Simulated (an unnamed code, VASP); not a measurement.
# TaSbO4 (Pnna): VASP beside the unnamed code, part 2 of 2

Aim: how closely do two programs agree when they are given the same cell, functional and k mesh? The cell is taken from a series of runs on this material, whose earlier steps may have relaxed, scaled, displaced or heated it; both programs get it as it stands.

VASP 6.6.1 and the unnamed code.

So far: The starting structure; VASP: relaxation of cell and atoms, PBEsol.

## (3) the unnamed code: relaxation of cell and atoms, PBEsol

Level of this step: the unnamed code beside VASP: Kohn-Sham DFT, plane waves, PBEsol (unnamed code).

The unnamed code runs on its default PAW (the set named soft_2) files.

The same cell, functional, mesh and smearing now go to the unnamed code.

Input file input.yaml:

```yaml
crystal:
  lattice:
    - [5.5531236, 0.0, 0.0]
    - [0.0, 11.8657084, 0.0]
    - [0.0, 0.0, 4.9703433]
  atoms:
    - { symbol: Ta, position: [0.62323675, 0.25, 0.25] }
    - { symbol: Ta, position: [0.87676325, 0.75, 0.25] }
    - { symbol: Ta, position: [0.37676325, 0.75, 0.75] }
    - { symbol: Ta, position: [0.12323675, 0.25, 0.75] }
    - { symbol: Sb, position: [0.25, 0.0, 0.19741526] }
    - { symbol: Sb, position: [0.25, 0.5, 0.30258474] }
    - { symbol: Sb, position: [0.75, 0.5, 0.69741526] }
    - { symbol: Sb, position: [0.75, 0.0, 0.80258474] }
    - { symbol: O, position: [0.57931244, 0.09475088, 0.08220976] }
    - { symbol: O, position: [0.92068756, 0.59475088, 0.41779024] }
    - { symbol: O, position: [0.42068756, 0.59475088, 0.58220976] }
    - { symbol: O, position: [0.07931244, 0.09475088, 0.91779024] }
    - { symbol: O, position: [0.34936732, 0.19821476, 0.49227357] }
    - { symbol: O, position: [0.15063268, 0.69821476, 0.00772643] }
    - { symbol: O, position: [0.65063268, 0.69821476, 0.99227357] }
    - { symbol: O, position: [0.84936732, 0.19821476, 0.50772643] }
    - { symbol: O, position: [0.34936732, 0.30178524, 0.00772643] }
    - { symbol: O, position: [0.15063268, 0.80178524, 0.49227357] }
    - { symbol: O, position: [0.65063268, 0.80178524, 0.50772643] }
    - { symbol: O, position: [0.84936732, 0.30178524, 0.99227357] }
    - { symbol: O, position: [0.57931244, 0.40524912, 0.41779024] }
    - { symbol: O, position: [0.92068756, 0.90524912, 0.08220976] }
    - { symbol: O, position: [0.42068756, 0.90524912, 0.91779024] }
    - { symbol: O, position: [0.07931244, 0.40524912, 0.58220976] }
basis:
  ecutwfc: 420
  xc_grid: 2
hamiltonian:
  xc: pbesol
kpoints:
  mp_grid: { grid: [5, 3, 6] }
scf:
  occupations: { method: fermi_dirac, width: 0.01 }
  max_iter: 150
output:
  forces: true
  stress: true
relax:
  f_tol: 0.01
  max_steps: 60
  cell: {}
checkpoint:
  write: "../pbesol.run"
  compress: false
  write_wavefunctions: false
  write_every: 100000
```

Run with:

```bash
$ dft run input.yaml --threads 4 --pin off --max-ram 6594MiB --backend cpu --events-out ev --progress --plain --runs-dir out
```

Numbers of over 12 decimals in the logs are rounded to 6 here.

What it wrote:

```text
Engine: dft, x86_64-unknown-linux-gnu
Pseudopotentials: kind: paw
Pseudopotential: Ta, paw, valence charge 13, recommended cutoff 420 eV (normal), Ta.paw
Pseudopotential: Sb, paw, valence charge 15, recommended cutoff 420 eV (normal), Sb.paw
Pseudopotential: O, paw, valence charge 6, recommended cutoff 420 eV (normal), O.paw
Functional definition: PBEsol
  exchange = pbesol_x
  correlation = pbesol_c
Crystal: 24 atoms, lattice volume = 327.505 Å³
Basis set: ecut = 420 eV, 6425 PW (Γ), exchange–correlation on 80×160×72 points (8 copies of the dense FFT grid, shifted against one another)
Bands: 128, of which v1, the nominal top of the filled ones, is band 104 counted from 1 (103 counted from 0)
Symmetry: 8 space group operations
Space group: Pnna (ITA 52), of the structure as read, at distance tolerance 6.9e-5 Å
k-points: 24 of 90
Non-local potential: Ta, projectors of the file, l = 0: 3, l = 1: 2, l = 2: 2, l = 3: 1
Non-local potential: Sb, projectors of the file, l = 0: 2, l = 1: 2, l = 2: 2, l = 3: 2
Non-local potential: O, projectors of the file, l = 0: 2, l = 1: 2, l = 2: 1
PAW form: soft (Blöchl's): semilocal exchange-correlation on the pseudo side does not see the compensation charge
PAW frozen core: Ta, regenerated for the run's functional, and the local potential with it (the file was generated under x = pbe(κ = 0.804, μ = 0.219515), c = pbe(β = 0.066725))
PAW frozen core: Sb, regenerated for the run's functional, and the local potential with it (the file was generated under x = pbe(κ = 0.804, μ = 0.219515), c = pbe(β = 0.066725))
PAW frozen core: O, regenerated for the run's functional, and the local potential with it (the file was generated under x = pbe(κ = 0.804, μ = 0.219515), c = pbe(β = 0.066725))
PAW one-centre angular grid: Ta, 590 points (default); XC on 64 Gauss nodes
PAW one-centre angular grid: Sb, 590 points (default); XC on 64 Gauss nodes
PAW one-centre angular grid: O, 110 points (default); XC on 64 Gauss nodes
Initial density: superposition of atomic densities (neutral atoms: chi_scale 0, normalization atom), corrected by the library's trained network
Initial wavefunctions: pseudopotential atomic-orbital guess
Functional: x = pbesol(κ = 0.804, μ = 0.123457), c = pbesol(β = 0.046)
SCF iter   1: F=—  HF=-73845.837548 eV  |F-HF|=—  |Δ(HF+E_count)|=         —  Δρ=1.68e-2  dr2=7.69e-1  ethr=1.77e-3  ⟨swp⟩=6.0  Hψ=12693  notcnv=0  defer=18
preconditioner: auto → Resta (q_TF=auto, 2.529 Å⁻¹)  ε∞=5.3  [insulator: Δε(μ)=2.846 eV  Ē_g=11.504 eV  σ=0.010 eV  W_gap=1.00  n_scr=84 (ndim 8)  ℏωp=23.9 eV  f_vac=0.051  D(μ)=0.00/eV (n_scr^D=0)  ε∞_Penn≈5.3]
SCF iter   2: F=—  HF=-73845.663779 eV  |F-HF|=—  |Δ(HF+E_count)|=   1.74e-1  Δρ=4.24e-3  dr2=4.73e-2  ethr=3.69e-4  ⟨swp⟩=2.0  Hψ=5020  notcnv=0  defer=429
SCF iter   3: F=—  HF=-73845.655869 eV  |F-HF|=—  |Δ(HF+E_count)|=   7.91e-3  Δρ=1.50e-3  dr2=7.41e-3  ethr=2.27e-5  ⟨swp⟩=2.1  Hψ=4177  notcnv=0  defer=429
SCF iter   4: F=—  HF=-73845.656339 eV  |F-HF|=—  |Δ(HF+E_count)|=   4.70e-4  Δρ=8.24e-4  dr2=1.79e-3  ethr=3.56e-6  ⟨swp⟩=2.2  Hψ=4006  notcnv=0  defer=429
SCF iter   5: F=—  HF=-73845.656188 eV  |F-HF|=—  |Δ(HF+E_count)|=   1.52e-4  Δρ=1.93e-4  dr2=1.40e-4  ethr=8.61e-7  ⟨swp⟩=2.0  Hψ=4273  notcnv=0  defer=429
SCF iter   6: F=—  HF=-73845.656281 eV  |F-HF|=—  |Δ(HF+E_count)|=   9.31e-5  Δρ=4.93e-5  dr2=1.04e-5  ethr=6.74e-8  ⟨swp⟩=2.0  Hψ=3875  notcnv=0  defer=429
SCF iter   7: F=—  HF=-73845.656114 eV  |F-HF|=—  |Δ(HF+E_count)|=   1.67e-4  Δρ=1.19e-5  dr2=6.59e-7  ethr=4.99e-9  ⟨swp⟩=2.0  Hψ=4280  notcnv=0  defer=429
SCF iter   8: F=-73845.656114 eV  HF=-73845.656114 eV  |F-HF|=6.43e-9  |Δ(HF+E_count)|=   4.47e-7  Δρ=3.77e-6  dr2=5.82e-8  ethr=4.81e-11  ⟨swp⟩=4.9  Hψ=10157  notcnv=0
SCF 1 converged in 8 iterations: F = -73845.656114 eV  dr2 = 5.82e-8
  greatest PAW one-centre occupation: 1.000 electrons in one spin orbital (limit 2), on the Ta atom at site 3 (counted from 0), in its partial waves of l = 0
relax step   1: F+E_penalty+E_count = -73845.65611399 eV  Δ(F+E_penalty+E_count) = +0.000e0 eV  max|allowed force component| = 2.365e-1 eV/Å  Δτ_max = 0.0000 Å  P = -0.410 GPa  Ω = 327.505 Å³  (8 SCF iters, dr2 threshold 1.00e-7 eV, accepted)
[...]
relax step   6: F+E_penalty+E_count = -73845.68182118 eV  Δ(F+E_penalty+E_count) = +8.654e-3 eV  max|allowed force component| = 3.881e-3 eV/Å  Δτ_max = 0.0000 Å  P = -0.043 GPa  Ω = 325.186 Å³  stress off target by 6.69e-2 GPa  SCF on the basis re-selected at this cell (its energy is not comparable with the rows above)  (6 SCF iters)
[...]
relax step   7: F+E_penalty+E_count = -73845.68244956 eV  Δ(F+E_penalty+E_count) = -6.284e-4 eV  max|allowed force component| = 3.148e-3 eV/Å  Δτ_max = 0.0007 Å  P = +0.001 GPa  Ω = 325.041 Å³  energy of the carried Pulay correction = +5.835e-4 eV  (6 SCF iters, dr2 threshold 1.12e-8 eV, accepted)
[...]
relax step   8: F+E_penalty+E_count = -73845.68180414 eV  Δ(F+E_penalty+E_count) = +6.454e-4 eV  max|allowed force component| = 3.140e-3 eV/Å  Δτ_max = 0.0000 Å  P = -0.001 GPa  Ω = 325.041 Å³  stress off target by 7.48e-3 GPa  SCF on the basis re-selected at this cell (its energy is not comparable with the rows above)  (4 SCF iters)
basis re-selected at this cell: Δ(F+E_penalty+E_count) = +6.454e-4 eV, ΔP = -0.002 GPa vs the last step (what re-selecting the basis moved, of the pressure what is left beyond the Pulay correction that the steps carried, after the strain that the cell walked since its last selection, with what the two solves' SCF thresholds leave and, on support functions, any second-order correction that the steps lacked; it is no m [...]
SCF converged after 4 iterations
Free energy (F): -73845.681804 eV
Harris-Foulkes:  -73845.681804 eV  (|F-HF|=5.82e-11)
Internal energy: -73845.681804 eV  (E = F + TS)
E sigma→0 (E₀):  -73845.681804 eV
Fermi energy:    10.211587 eV
--- Per-component energies (eV) ---
  E_band       = -1577.151128
  E_kinetic    = 5077.581971
  E_local      = -15614.870941  (includes V_loc(G=0)·N_el)
  E_nonlocal   = 2300.431332
  E_hartree    = 6178.144520
  E_xc         = -2577.103758
  E_vxc        = -2688.670588  (∫ρ·V_xc dr)
  E_paw        = -53527.503778  (= ΣΔE_a)
  E_vpaw       = -3007.951366  (= ΣTr[D̂ρ^β])
  E_aug_tail   = 0.039812  (compensation charges beyond the density's cutoff)
  E_ewald      = -15685.147583
  E_core_change = 2.746620  (= ΣΔE_core)
  E_smearing   = -0.000000  (= −TS)
  E_closure    = -0.000000  (closes the sum)
  Σ components = -73845.681804   (vs F -73845.681804, Δ=0.00e0)
--- Forces (eV/Å), atoms counted from 1 ---
  atom   1  Ta     0.00313991     0.00000000     0.00000000
  atom   2  Ta    -0.00313991     0.00000000     0.00000000
  atom   3  Ta    -0.00313991     0.00000000     0.00000000
  atom   4  Ta     0.00313991     0.00000000     0.00000000
  atom   5  Sb     0.00000000     0.00000000     0.00011275
  atom   6  Sb     0.00000000     0.00000000    -0.00011275
  atom   7  Sb    -0.00000000     0.00000000     0.00011275
  atom   8  Sb     0.00000000     0.00000000    -0.00011275
  atom   9  O     -0.00096310     0.00090025    -0.00189972
  atom  10  O      0.00096310     0.00090025     0.00189972
  atom  11  O      0.00096310     0.00090025    -0.00189972
  atom  12  O     -0.00096310     0.00090025     0.00189972
  atom  13  O     -0.00174698     0.00021154     0.00204400
  atom  14  O      0.00174698     0.00021154    -0.00204400
  atom  15  O      0.00174698     0.00021154     0.00204400
  atom  16  O     -0.00174698     0.00021154    -0.00204400
  atom  17  O     -0.00174698    -0.00021154    -0.00204400
  atom  18  O      0.00174698    -0.00021154     0.00204400
  atom  19  O      0.00174698    -0.00021154    -0.00204400
  atom  20  O     -0.00174698    -0.00021154     0.00204400
  atom  21  O     -0.00096310    -0.00090025     0.00189972
  atom  22  O      0.00096310    -0.00090025    -0.00189972
  atom  23  O      0.00096310    -0.00090025     0.00189972
  atom  24  O     -0.00096310    -0.00090025    -0.00189972
  max |Σ_I F_I| component: 8.67e-19 eV/Å
--- Stress (GPa, compression-positive) ---
        0.006010       0.000000       0.000000
        0.000000      -0.001587       0.000000
        0.000000       0.000000      -0.007478
  P = ⅓ Tr σ = -0.0010 GPa (-0.010 kbar)
--- Relaxed structure (6 steps of the walk, 6 accepted, 2 SCFs on fresh bases) ---
  F+E_penalty+E_count = -73845.68180414 eV   max|allowed force component| = 3.140e-3 eV/Å   (the final SCF, on the basis selected at the relaxed cell)
  cell:  # Å, volume = 325.0410 Å³
    - [5.558049, 0.0, 0.0]
    - [0.0, 11.826613, 0.0]
    - [0.0, 0.0, 4.944876]
  atoms:
    - { symbol: Ta, position: [0.620177, 0.25, 0.25] }
    - { symbol: Ta, position: [0.879823, 0.750000, 0.25] }
    - { symbol: Ta, position: [0.379823, 0.750000, 0.750000] }
    - { symbol: Ta, position: [0.120177, 0.25, 0.750000] }
    - { symbol: Sb, position: [0.25, 0, 0.201149] }
    - { symbol: Sb, position: [0.25, 0.5, 0.298851] }
    - { symbol: Sb, position: [0.750000, 0.5, 0.701149] }
    - { symbol: Sb, position: [0.750000, 0, 0.798851] }
    - { symbol: O, position: [0.578692, 0.095280, 0.082520] }
    - { symbol: O, position: [0.921308, 0.595280, 0.417480] }
    - { symbol: O, position: [0.421308, 0.595280, 0.582520] }
    - { symbol: O, position: [0.078692, 0.095280, 0.917480] }
    - { symbol: O, position: [0.345103, 0.197122, 0.490437] }
    - { symbol: O, position: [0.154897, 0.697122, 0.00956348] }
    - { symbol: O, position: [0.654897, 0.697122, 0.990437] }
    - { symbol: O, position: [0.845103, 0.197122, 0.509563] }
    - { symbol: O, position: [0.345103, 0.302878, 0.00956348] }
    - { symbol: O, position: [0.154897, 0.802878, 0.490437] }
    - { symbol: O, position: [0.654897, 0.802878, 0.509563] }
    - { symbol: O, position: [0.845103, 0.302878, 0.990437] }
    - { symbol: O, position: [0.578692, 0.404720, 0.417480] }
    - { symbol: O, position: [0.921308, 0.904720, 0.082520] }
    - { symbol: O, position: [0.421308, 0.904720, 0.917480] }
    - { symbol: O, position: [0.078692, 0.404720, 0.582520] }
```

The job ended after 99 s (4 threads of Intel Xeon Platinum 8375C at 2.90GHz (Ice Lake), shared host; peak memory 1.7 GiB).

## (4) Differences

Known differences besides the potentials themselves: the data sets hold 208 valence electrons in the unnamed code (on its default PAW (the set named soft_2) files) and 160 in VASP; the cutoff is 420 eV in the unnamed code and 600 eV in VASP; the unnamed code makes its cores anew for this functional, VASP keeps those of its PBE data sets; the unnamed code adds a Pulay correction to the stress that steers its cell, VASP none. Total energies have different zeros and are not compared.

Both answers:

```
                                         quantity  unnamed   VASP  difference
                                      volume (Å³)  325.04  324.25     +0.24 %
edge a after relaxation, in the typed setting (Å)   5.558   5.553     +0.08 %
edge b after relaxation, in the typed setting (Å)  11.827  11.815     +0.09 %
edge c after relaxation, in the typed setting (Å)   4.945   4.942     +0.06 %
```

## (5) Outcome

| Property | Result |
| --- | --- |
| difference in volume (relaxation of cell and atoms, PBEsol) | 0.24 % |

**Reading.** The difference in volume is 0.24 % (relaxation of cell and atoms, PBEsol), within the 1.2 % picked in this series as the mark of a large difference, as far as the stopping tolerances let one tell. The data sets hold unlike numbers of valence electrons (208 in the unnamed code and 160 in VASP), so part of the differences may come from the potentials. How closely two codes agree says nothing of how well the functional describes the real material.

[Lines on the potential files, build, host, timing and source positions are cut from VASP's logs without a mark.]

[Logs are printed without paths, hosts, clocks, repeated set-up lines and the standing remarks that a program may print on its own settings, such as how far it seeks lower states.]

[Hosts, paths, dates, database ids (printed as entryN), source tags and the programs' standing remarks are cut or masked in the printed files.]

[VASP runs that did not converge can be left out without a line of their own.]
